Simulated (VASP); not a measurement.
# Settings for CdS: levels at Γ with a hybrid functional

CdS, F-43m (no. 216), 2 atoms in the cell. B3LYP (VWN5); PAW potentials Cd, S (PBE set). VASP 6.6.1.

Wanted: direct gap at Γ within 0.02 eV; width of the valence levels at Γ within 0.03 eV.

Exchange at q = 0: truncated.

POSCAR:
```
CdS
1.0
    0.0000000000      2.9165000000      2.9165000000
    2.9165000000      0.0000000000      2.9165000000
    2.9165000000      2.9165000000      0.0000000000
Cd S
1 1
Direct
    0.0000000000      0.0000000000      0.0000000000
    0.7500000000      0.7500000000      0.7500000000
```

The series start from k mesh: 4 x 4 x 4; ENCUT (eV): 450; PRECFOCK: Fast; NKRED: 1; LMAXFOCK: 4; EDIFF (eV): 1e-6; ALGO: Normal (ACE). Each series keeps the choices made before it, and each single choice may use up half of a tolerance. Times cover all steps of a run.

## k mesh

| k mesh | Direct gap at Γ (eV) | Width of the valence levels at Γ (eV) | Time (s) |
|---|---|---|---|
| 2 x 2 x 2 | 2.535 | 13.238 | 12 |
| 4 x 4 x 4 | 2.479 | 13.370 | 28 |
| 6 x 6 x 6 (reference) | 2.435 | 13.379 | 95 |

Chosen: 6 x 6 x 6; the next looser run is off by more than half of the tolerance, so convergence isn't shown beyond this value.

## ENCUT (eV)

| ENCUT (eV) | Direct gap at Γ (eV) | Width of the valence levels at Γ (eV) |
|---|---|---|
| 300 | 2.428 | 13.386 |
| 350 | 2.432 | 13.382 |
| 400 | 2.434 | 13.380 |
| 450 | 2.435 | 13.379 |
| 520 | 2.436 | 13.379 |
| 600 | 2.437 | 13.378 |
| 700 (reference) | 2.437 | 13.378 |

Chosen: 300, the loosest value from which every tighter one stays within half of the tolerance.

## PRECFOCK

| PRECFOCK | Direct gap at Γ (eV) | Width of the valence levels at Γ (eV) |
|---|---|---|
| Low | 2.428 | 13.386 |
| Fast | 2.428 | 13.386 |
| Normal | 2.428 | 13.386 |
| Accurate (reference) | 2.428 | 13.386 |

Chosen: Low.

## NKRED

| NKRED | Direct gap at Γ (eV) | Width of the valence levels at Γ (eV) |
|---|---|---|
| 2 | 2.576 | 13.311 |
| EVENONLY | 2.422 | 13.386 |
| 1 (reference) | 2.428 | 13.386 |

Chosen: EVENONLY.

## LMAXFOCK

| LMAXFOCK | Direct gap at Γ (eV) | Width of the valence levels at Γ (eV) | Time (s) |
|---|---|---|---|
| 2 | 2.412 | 13.396 | 29 |
| 4 | 2.422 | 13.386 | 32 |
| 6 (reference) | 2.422 | 13.386 | 32 |

Chosen: 4.

## EDIFF (eV)

| EDIFF (eV) | Direct gap at Γ (eV) | Width of the valence levels at Γ (eV) | Time (s) |
|---|---|---|---|
| 0.0001 | 2.425 | 13.385 | 22 |
| 1e-5 | 2.422 | 13.386 | 29 |
| 1e-6 | 2.422 | 13.386 | 32 |
| 1e-7 (reference) | 2.423 | 13.386 | 36 |

Chosen: 0.0001.

## ALGO

| ALGO | Direct gap at Γ (eV) | Width of the valence levels at Γ (eV) | Time (s) |
|---|---|---|---|
| Normal (ACE) | 2.425 | 13.385 | 22 |
| All | 2.422 | 13.386 | 49 |
| Damped, TIME 0.4 | 2.421 | 13.386 | 36 |
| Normal, LFOCKACE off | 2.425 | 13.385 | 52 |
| Normal, no PBE start | 2.427 | 13.386 | 34 |

Chosen: Normal (ACE); no other choice that stays within half of the tolerance saves 30 % of the time.

## All choices together

| Input | Direct gap at Γ (eV) | Width of the valence levels at Γ (eV) |
|---|---|---|
| program defaults, coarse mesh (naive) | 2.530 | 13.242 |
| chosen settings | 2.425 | 13.385 |
| reference settings throughout | 2.438 | 13.377 |

The chosen settings stay within the tolerance of the reference run, but the reference itself isn't shown to be converged in: k mesh.

## The input

INCAR.step1:
```
PREC = Accurate
ENCUT = 300
EDIFF = 1E-5
ISMEAR = 0
SIGMA = 0.02
LREAL = False
LASPH = True
GGA_COMPAT = False
ALGO = Normal
NELM = 150
ISIF = 2
LWAVE = True
LCHARG = False
GGA = PE
NBANDS = 16
KPAR = 4
```

INCAR.step2:
```
PREC = Accurate
ENCUT = 300
EDIFF = 1E-4
ISMEAR = 0
SIGMA = 0.02
LREAL = False
LASPH = True
GGA_COMPAT = False
ALGO = Normal
NELM = 150
ISIF = 2
LWAVE = False
LCHARG = False
ISTART = 1
GGA = B5
LHFCALC = True
AEXX = 0.2
AGGAX = 0.72
AGGAC = 0.81
ALDAC = 0.19
NBANDS = 16
PRECFOCK = Low
HFRCUT = -1
KPAR = 4
EVENONLY = True
LMAXFOCK = 4
```

KPOINTS:
```
Automatic mesh
0
Gamma
  6 6 6
  0 0 0
```

Commands (each step's output is kept before the next begins):
```
cat potpaw_PBE.64/Cd/POTCAR potpaw_PBE.64/S/POTCAR > POTCAR
cp INCAR.step1 INCAR
mpirun -np 4 vasp_std > vasp.out
cp INCAR.step2 INCAR
mpirun -np 4 vasp_std > vasp.out
```

The chosen input took VASP 6.6.1 22 s on 4 cores (AMD EPYC 9R45 (Zen 5)), a shared host.

## An input that fails: one k point

It runs to its end, but against the unchanged starting input it is off by 0.517 eV in the direct gap at Γ, 0.582 eV in the width of the valence levels at Γ.

k mesh: 4 × 4 × 4 becomes 1 × 1 × 1.
